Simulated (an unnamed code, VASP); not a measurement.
## Li2S: VASP beside the unnamed code

Wanted: the spread between two codes on one cell, functional and k mesh. The cell comes out of the VASP series on this material, whose earlier steps may have relaxed, scaled or displaced it; both programs get it as it stands.

Main program and level: unnamed code; plane waves, with VASP 6.6.1 beside it; relaxation of cell and atoms at LDA.

## (1) Set-up

It takes space group Fm-3m (No. 225, cubic). Conventional cell: a = 5.561 Å, b = 5.561 Å, c = 5.561 Å, α = 90.00°, β = 90.00°, γ = 90.00°. S has 8 Li at 2.41 Å nearest. Li has 4 S at 2.41 Å nearest. Farther neighbours and most contacts between anions are not listed.

Coordinates:

```cif
data_structure
_symmetry_space_group_name_H-M 'Fm-3m'
_symmetry_Int_Tables_number 225
_cell_length_a 5.5611
_cell_length_b 5.5611
_cell_length_c 5.5611
_cell_angle_alpha 90.000
_cell_angle_beta 90.000
_cell_angle_gamma 90.000
_cell_volume 171.98
loop_
_atom_site_label
_atom_site_type_symbol
_atom_site_symmetry_multiplicity
_atom_site_Wyckoff_symbol
_atom_site_fract_x
_atom_site_fract_y
_atom_site_fract_z
_atom_site_occupancy
S1 S 4 a 0.00000 0.00000 0.00000 1
Li1 Li 8 c 0.25000 0.25000 0.75000 1
```

## (2) the unnamed code: relaxation of cell and atoms, LDA

The unnamed code runs on its default PAW (the set named soft_2) files.

The relaxed volume is the usual yardstick between codes: its relative difference is about their pressure difference at one cell divided by the bulk modulus.

File input.yaml:

```yaml
crystal:
  lattice:
    - [0.0, 2.7805431367, 2.7805431367]
    - [2.7805431367, 0.0, 2.7805431367]
    - [2.7805431367, 2.7805431367, 0.0]
  atoms:
    - { symbol: S, position: [0.0, 0.0, 0.0] }
    - { symbol: Li, position: [0.75, 0.75, 0.75] }
    - { symbol: Li, position: [0.25, 0.25, 0.25] }
hamiltonian:
  xc: lda
  pseudopotentials: { kind: paw }
kpoints:
  mp_grid: { grid: [6, 6, 6] }
scf:
  occupations: { method: gaussian, width: 0.03 }
relax:
  f_tol: 0.01
  max_steps: 60
  cell: { stress_tol: 0.05 }
output:
  forces: true
  stress: true
```

Command:

```bash
dft run input.yaml --threads 4 --pin off --max-ram 9216MiB --backend cpu --events-out ev --progress --plain --runs-dir out
```

Numbers of over 12 decimals in the logs are rounded to 6 here.

Output:

```text
Engine: dft, aarch64-unknown-linux-gnu
Pseudopotentials: kind: paw
Pseudopotential: S, paw, valence charge 6, recommended cutoff 420 eV (normal), S.paw
Pseudopotential: Li, paw, valence charge 3, recommended cutoff 420 eV (normal), Li.paw
Functional definition: SPW92
  exchange = slater_x
  correlation = pw_c
Crystal: 3 atoms, lattice volume = 42.995 Å³
Basis set: ecut = 420 eV, 869 PW (Γ)
Bands: 10, of which v1, the nominal top of the filled ones, is band 6 counted from 1 (5 counted from 0)
Symmetry: 48 space group operations
Space group: Fm-3m (ITA 225), of the structure as read, at distance tolerance 3.5e-5 Å
k-points: 16 of 216
Non-local potential: S, projectors of the file, l = 0: 2, l = 1: 2, l = 2: 2
Non-local potential: Li, projectors of the file, l = 0: 3, l = 1: 2, l = 2: 1
PAW form: soft (Blöchl's): semilocal exchange-correlation on the pseudo side does not see the compensation charge
PAW frozen core: S, regenerated for the run's functional, and the local potential with it (the file was generated under x = pbe(κ = 0.804, μ = 0.219515), c = pbe(β = 0.066725))
PAW one-centre angular grid: S, 110 points (default); XC on 64 Gauss nodes
PAW one-centre angular grid: Li, 110 points (default); XC on 64 Gauss nodes
Initial density: superposition of atomic densities (neutral atoms: chi_scale 0, normalization atom), corrected by the library's trained network
Initial wavefunctions: pseudopotential atomic-orbital guess
Functional: x = slater, c = lda
SCF iter   1: F=—  HF=-1277.066533 eV  |F-HF|=—  |Δ(HF+E_count)|=         —  Δρ=6.22e-3  dr2=9.82e-3  ethr=1.77e-3  ⟨swp⟩=4.0  Hψ=1011  notcnv=0
preconditioner: auto → none  [insulator: Δε(μ)=3.055 eV  Ē_g=11.060 eV  σ=0.030 eV  W_gap=1.00  n_scr=8 (ndim 8)  ℏωp=16.0 eV  f_vac=0.000  D(μ)=0.00/eV (n_scr^D=0)  ε∞_Penn≈3.1]
SCF iter   2: F=—  HF=-1277.056397 eV  |F-HF|=—  |Δ(HF+E_count)|=   1.01e-2  Δρ=2.71e-3  dr2=1.23e-3  ethr=8.18e-5  ⟨swp⟩=2.0  Hψ=448  notcnv=0
SCF iter   3: F=—  HF=-1277.054706 eV  |F-HF|=—  |Δ(HF+E_count)|=   1.69e-3  Δρ=6.39e-4  dr2=3.18e-4  ethr=1.03e-5  ⟨swp⟩=2.0  Hψ=306  notcnv=0
SCF iter   4: F=—  HF=-1277.054599 eV  |F-HF|=—  |Δ(HF+E_count)|=   1.08e-4  Δρ=1.09e-4  dr2=3.25e-6  ethr=2.65e-6  ⟨swp⟩=2.0  Hψ=207  notcnv=0
SCF iter   5: F=—  HF=-1277.054598 eV  |F-HF|=—  |Δ(HF+E_count)|=   6.91e-7  Δρ=1.22e-5  dr2=4.90e-8  ethr=2.71e-8  ⟨swp⟩=2.5  Hψ=243  notcnv=0
SCF iter   6: F=-1277.054598 eV  HF=-1277.054598 eV  |F-HF|=2.27e-11  |Δ(HF+E_count)|=   1.36e-8  Δρ=9.82e-7  dr2=1.11e-10  ethr=4.09e-10  ⟨swp⟩=2.1  Hψ=536  notcnv=0
SCF 1 converged in 6 iterations: F = -1277.054598 eV  dr2 = 1.11e-10
  greatest PAW one-centre occupation: 1.000 electrons in one spin orbital (limit 2), on the Li atom at site 2 (counted from 0), in its partial waves of l = 0
relax step   1: F+E_penalty+E_count = -1277.05459780 eV  Δ(F+E_penalty+E_count) = +0.000e0 eV  max|allowed force component| = 1.388e-17 eV/Å  Δτ_max = 0.0000 Å  P = +0.151 GPa  Ω = 42.995 Å³  (6 SCF iters, dr2 threshold 1.00e-7 eV, accepted)
[...]
relax step   2: F+E_penalty+E_count = -1277.05464730 eV  Δ(F+E_penalty+E_count) = -4.950e-5 eV  max|allowed force component| = 6.476e-17 eV/Å  Δτ_max = 0.0000 Å  P = +0.067 GPa  Ω = 43.073 Å³  energy of the carried Pulay correction = -3.427e-6 eV  (3 SCF iters, dr2 threshold 5.70e-8 eV, accepted)
[...]
relax step   3: F+E_penalty+E_count = -1277.05465757 eV  Δ(F+E_penalty+E_count) = -1.027e-5 eV  max|allowed force component| = 1.234e-17 eV/Å  Δτ_max = 0.0000 Å  P = +0.000 GPa  Ω = 43.135 Å³  energy of the carried Pulay correction = -6.162e-6 eV  (4 SCF iters, dr2 threshold 1.12e-8 eV, accepted)
[...]
relax step   4: F+E_penalty+E_count = -1277.05466225 eV  Δ(F+E_penalty+E_count) = -4.678e-6 eV  max|allowed force component| = 1.234e-17 eV/Å  Δτ_max = 0.0000 Å  P = +0.000 GPa  Ω = 43.135 Å³  stress off target by 1.73e-4 GPa  SCF on the basis re-selected at this cell (its energy is not comparable with the rows above)  (3 SCF iters)
basis re-selected at this cell: Δ(F+E_penalty+E_count) = -4.678e-6 eV, ΔP = +0.000 GPa vs the last step (what re-selecting the basis moved, of the pressure what is left beyond the Pulay correction that the steps carried, after the strain that the cell walked since its last selection, with what the two solves' SCF thresholds leave and, on support functions, any second-order correction that the steps lacked; it is no m [...]
SCF converged after 3 iterations
Free energy (F): -1277.054662 eV
Harris-Foulkes:  -1277.054662 eV  (|F-HF|=4.09e-12)
Internal energy: -1277.054662 eV  (E = F + TS)
E sigma→0 (E₀):  -1277.054662 eV
Fermi energy:    4.209281 eV
--- Per-component energies (eV) ---
  E_band       = -170.825661
  E_kinetic    = 154.206719
  E_local      = -356.406255  (includes V_loc(G=0)·N_el)
  E_nonlocal   = -36.569873
  E_hartree    = 107.243253
  E_xc         = -119.434904
  E_vxc        = -117.957507  (∫ρ·V_xc dr)
  E_paw        = -606.013446  (= ΣΔE_a)
  E_vpaw       = -28.585258  (= ΣTr[D̂ρ^β])
  E_aug_tail   = 0.000032  (compensation charges beyond the density's cutoff)
  E_ewald      = -420.233386
  E_core_change = 0.153198  (= ΣΔE_core)
  E_smearing   = -0.000000  (= −TS)
  E_closure    = -0.000000  (closes the sum)
  Σ components = -1277.054662   (vs F -1277.054662, Δ=0.00e0)
--- Forces (eV/Å), atoms counted from 1 ---
  atom   1  S      0.00000000     0.00000000     0.00000000
  atom   2  Li    -0.00000000    -0.00000000    -0.00000000
  atom   3  Li     0.00000000     0.00000000    -0.00000000
  max |Σ_I F_I| component: 1.85e-17 eV/Å
--- Stress (GPa, compression-positive) ---
        0.000173      -0.000000      -0.000000
       -0.000000       0.000173      -0.000000
       -0.000000      -0.000000       0.000173
  P = ⅓ Tr σ = 0.0002 GPa (0.002 kbar)
--- Relaxed structure (3 steps of the walk, 3 accepted, 1 SCFs on fresh bases) ---
  F+E_penalty+E_count = -1277.05466225 eV   max|allowed force component| = 1.234e-17 eV/Å   (the final SCF, on the basis selected at the relaxed cell)
  cell:  # Å, volume = 43.1352 Å³
    - [0, 2.783560, 2.783560]
    - [2.783560, 0, 2.783560]
    - [2.783560, 2.783560, 0]
  atoms:
    - { symbol: S, position: [0, 0, 0] }
    - { symbol: Li, position: [0.750000, 0.750000, 0.750000] }
    - { symbol: Li, position: [0.25, 0.25, 0.25] }
```

Run time: 0.83 s. Hardware: 4 threads of Arm Neoverse V1, shared host; peak memory 0.28 GiB.

## (3) VASP: relaxation of cell and atoms, LDA

The same cell, functional (in two slightly different forms), mesh and smearing now go to VASP, with its own data sets and cutoff.

Lines of VASP's logs that name or quote its potential files are left out.

File INCAR:

```
SYSTEM = Li2S
PREC = Accurate
ENCUT = 650
EDIFF = 1E-06
NELM = 100
ISMEAR = 0
SIGMA = 0.03
LREAL = .FALSE.
ALGO = Normal
GGA = CA
NBANDS = 12
LORBIT = 11
LWAVE = .FALSE.
LCHARG = .FALSE.
KPAR = 4
IBRION = 2
NSW = 50
ISIF = 3
EDIFFG = -0.006
```

File POSCAR:

```
Li2S
1.0
    0.0000000000      2.7805431367      2.7805431367
    2.7805431367      0.0000000000      2.7805431367
    2.7805431367      2.7805431367      0.0000000000
S Li
1 2
Direct
    0.0000000000      0.0000000000      0.0000000000
    0.7500000000      0.7500000000      0.7500000000
    0.2500000000      0.2500000000      0.2500000000
```

File KPOINTS:

```
Automatic mesh
0
Gamma
6 6 6
0 0 0
```

The projector-augmented-wave data sets are S and Li_sv (LDA family, release 64).

Command:

```bash
mpirun -np 4 vasp_std
```

Output:

```text
[banner, memory and clock lines left out]
running    4 mpi-ranks, on    1 nodes
 distrk:  each k-point on    1 cores,    4 groups
 distr:  one band on    1 cores,    1 groups

 POSCAR found type information on POSCAR S Li
 POSCAR found :  2 types and       3 ions
 LDA part: xc-table for (Slater(with rela. corr.)+CA(PZ))
 , standard interpolation
 POSCAR, INCAR and KPOINTS ok, starting setup
 FFT: planning ... GRIDC
 FFT: planning ... GRID_SOFT
 FFT: planning ... GRID
 WAVECAR not read
 entering main loop
       N       E                     dE             d eps       ncg     rms          rms(c)
DAV:   1     0.481959910418E+02    0.48196E+02   -0.62671E+03   384   0.113E+03
DAV:   2    -0.581116325235E+01   -0.54007E+02   -0.50840E+02   500   0.220E+02
DAV:   3    -0.131790660799E+02   -0.73679E+01   -0.73263E+01   712   0.540E+01
DAV:   4    -0.133462676136E+02   -0.16720E+00   -0.16711E+00   528   0.114E+01
DAV:   5    -0.133498931000E+02   -0.36255E-02   -0.36253E-02   580   0.126E+00    0.405E+00
DAV:   6    -0.130492143402E+02    0.30068E+00   -0.49472E-01   440   0.294E+00    0.298E+00
DAV:   7    -0.130150183361E+02    0.34196E-01   -0.12543E-01   556   0.160E+00    0.169E+00
DAV:   8    -0.130138539714E+02    0.11644E-02   -0.20915E-02   516   0.862E-01    0.633E-01
DAV:   9    -0.130134600194E+02    0.39395E-03   -0.86775E-04   520   0.169E-01    0.357E-01
DAV:  10    -0.130134429714E+02    0.17048E-04   -0.32983E-04   416   0.105E-01    0.106E-01
DAV:  11    -0.130134428413E+02    0.13007E-06   -0.23544E-05   528   0.394E-02    0.543E-02
DAV:  12    -0.130134426848E+02    0.15652E-06   -0.22515E-06   460   0.116E-02
   1 F= -.13013443E+02 E0= -.13013443E+02  d E =-.130134E+02
 curvature:   0.00 expect dE= 0.000E+00 dE for cont linesearch  0.000E+00
 trial: gam= 0.00000 g(F)=  0.213E-47 g(S)=  0.173E-06 ort = 0.000E+00 (trialstep = 0.100E+01)
 search vector abs. value=  0.173E-06
 reached required accuracy - stopping structural energy minimisation
```

OUTCAR, selected parts (step 3):

```text
ion  position               nearest neighbor table
   1  0.000  0.000  0.000-   2 2.41   2 2.41   2 2.41   3 2.41   3 2.41   3 2.41   3 2.41   2 2.41

  LATTYP: Found a face centered cubic cell.
 ALAT       =     5.5610862734

 Subroutine GETGRP returns: Found 48 space group operations
 (whereof 48 operations were pure point group operations)

The static configuration has the point symmetry O_h .

 Found     16 irreducible k-points:

   k-points           NKPTS =     16   k-points in BZ     NKDIM =     16   number of bands    NBANDS=     12

   dimension x,y,z NGX =    36 NGY =   36 NGZ =   36
   dimension x,y,z NGXF=    72 NGYF=   72 NGZF=   72

   ENCUT  =  650.0 eV  47.77 Ry    6.91 a.u.   8.17  8.17  8.17*2*pi/ulx,y,z

   NELECT =      12.0000    total number of electrons

 k-points in reciprocal lattice and weights: Automatic mesh
   0.00000000  0.00000000  0.00000000       0.005
   0.16666667  0.00000000  0.00000000       0.037
   0.33333333  0.00000000  0.00000000       0.037
   0.50000000  0.00000000  0.00000000       0.019
   0.16666667  0.16666667  0.00000000       0.028
   0.33333333  0.16666667  0.00000000       0.111
   0.50000000  0.16666667  0.00000000       0.111
  -0.33333333  0.16666667  0.00000000       0.111
  -0.16666667  0.16666667  0.00000000       0.056
[...]
-0.33333333  0.33333333  0.16666667       0.111
  -0.33333333  0.50000000  0.16666667       0.056

 average (electrostatic) potential at core
       1 -87.9268       2 -64.0172       3 -64.0172

 E-fermi :   2.1340

 k-point     1 :       0.0000    0.0000    0.0000
  band No.  band energies     occupation
    ...
      2     -41.1647      2.00000
      3      -9.3136      2.00000
      4       1.8595      2.00000
      5       1.8595      2.00000
      6       1.8595      2.00000
      7       6.3099      0.00000
      8       7.8946      0.00000
      9       7.8946      0.00000
     10       7.8946      0.00000
     11      13.1734      0.00000
    ...

 k-point     2 :       0.1667    0.0000    0.0000
  band No.  band energies     occupation
    ...
      2     -41.1684      2.00000
      3      -9.2038      2.00000
      4       0.7998      2.00000
      5       1.6885      2.00000
      6       1.6885      2.00000
      7       6.9530      0.00000
      8       8.3003      0.00000
      9       8.3003      0.00000
     10       8.6440      0.00000
     11      11.8307      0.00000
    ...

 k-point     3 :       0.3333    0.0000    0.0000
  band No.  band energies     occupation
    ...
      2     -41.1795      2.00000
      3      -8.9586      2.00000
      4      -0.6993      2.00000
      5       1.4017      2.00000
      6       1.4017      2.00000
      7       7.7469      0.00000
      8       8.4552      0.00000
      9       8.4552      0.00000
     10       9.9315      0.00000
     11      12.3562      0.00000
    ...

  Total        0.0018949      0.0018949      0.0018949      0.0000000      0.0000000     -0.0000000
  in kB        0.0706132      0.0706132      0.0706132      0.0000000      0.0000000     -0.0000000
  external PRESSURE =       0.0706132 kB  Pullay stress =       0.0000000 kB

  energy-cutoff  :      650.00
  volume of cell :       43.00
      direct lattice vectors                 reciprocal lattice vectors
     0.000000000  2.780543137  2.780543137    -0.179820983  0.179820983  0.179820983
     2.780543137  0.000000000  2.780543137     0.179820983 -0.179820983  0.179820983
     2.780543137  2.780543137  0.000000000     0.179820983  0.179820983 -0.179820983

 POSITION                                       TOTAL-FORCE (eV/Angst)
 -----------------------------------------------------------------------------------
      0.00000      0.00000      0.00000         0.000000     -0.000000      0.000000
      4.17081      4.17081      4.17081         0.000000      0.000000      0.000000
      1.39027      1.39027      1.39027        -0.000000     -0.000000     -0.000000
 -----------------------------------------------------------------------------------
    total drift:                                0.000000      0.000000      0.000000

  FREE ENERGIE OF THE ION-ELECTRON SYSTEM (eV)
  ---------------------------------------------------
  free  energy   TOTEN  =       -13.0134426848 eV

  energy  without entropy=      -13.0134426848  energy(sigma->0) =      -13.01344268

 reached required accuracy - stopping structural energy minimisation

 total charge
# of ion       s       p       d       tot
------------------------------------------
    1        1.301   2.502   0.000   3.803
    2        2.025   0.084   0.000   2.109
    3        2.025   0.084   0.000   2.109
--------------------------------------------------
tot          5.351   2.671   0.000   8.022

[... 3 further parts left out ...]
```

CONTCAR:

```
Li2S
   1.00000000000000
     0.0000000000000000    2.7805431367000000    2.7805431367000000
     2.7805431367000000    0.0000000000000000    2.7805431367000000
     2.7805431367000000    2.7805431367000000    0.0000000000000000
  S               Li
     1     2
Direct
     0.0000000000000000    0.0000000000000000    0.0000000000000000
     0.7500000000000000    0.7500000000000000    0.7500000000000000
     0.2500000000000000    0.2500000000000000    0.2500000000000000
```

## (4) Comparison

Known differences besides the PAW data sets themselves: the two LDA forms differ slightly; both relaxations stop at a tolerance, which leaves soft axes loose, and VASP keeps its plane-wave basis; the cutoff is 420 eV in the unnamed code and 650 eV in VASP; the unnamed code makes its cores anew for this functional, VASP keeps those of its LDA data sets; the unnamed code adds a Pulay correction to the stress that steers its cell, VASP none. Total energies have different zeros and are not compared.

Both answers:

| quantity | unnamed code | VASP | difference |
| --- | --- | --- | --- |
| volume (Å³) | 43.14 | 43.00 | +0.33 % |
| edge a after relaxation, in the typed setting (Å) | 3.937 | 3.932 | +0.11 % |

The walks stopped with 0.00 GPa left in the unnamed code and 0.01 GPa in VASP; each walk ends within a tolerance, so the volume difference is uncertain by about these residues over the bulk modulus, most in soft cells.

## (5) Summary of results

```
difference in volume (relaxation of cell and atoms, LDA) : 0.33 %
```

In words: The difference in volume is 0.33 % (relaxation of cell and atoms, LDA), within the 1.2 % picked in this series as the mark of a large difference, as far as the stopping tolerances let one tell. Differences of this kind measure data sets and numerical settings, not the functional's error against experiment.

[Lines on the potential files, build, host, timing and source positions are cut from VASP's logs without a mark.]

[Logs are printed without paths, hosts, clocks, repeated set-up lines and the standing remarks that a program may print on its own settings, such as how far it seeks lower states.]

[Hosts, paths, dates, database ids (printed as entryN), source tags and the programs' standing remarks are cut or masked in the printed files.]
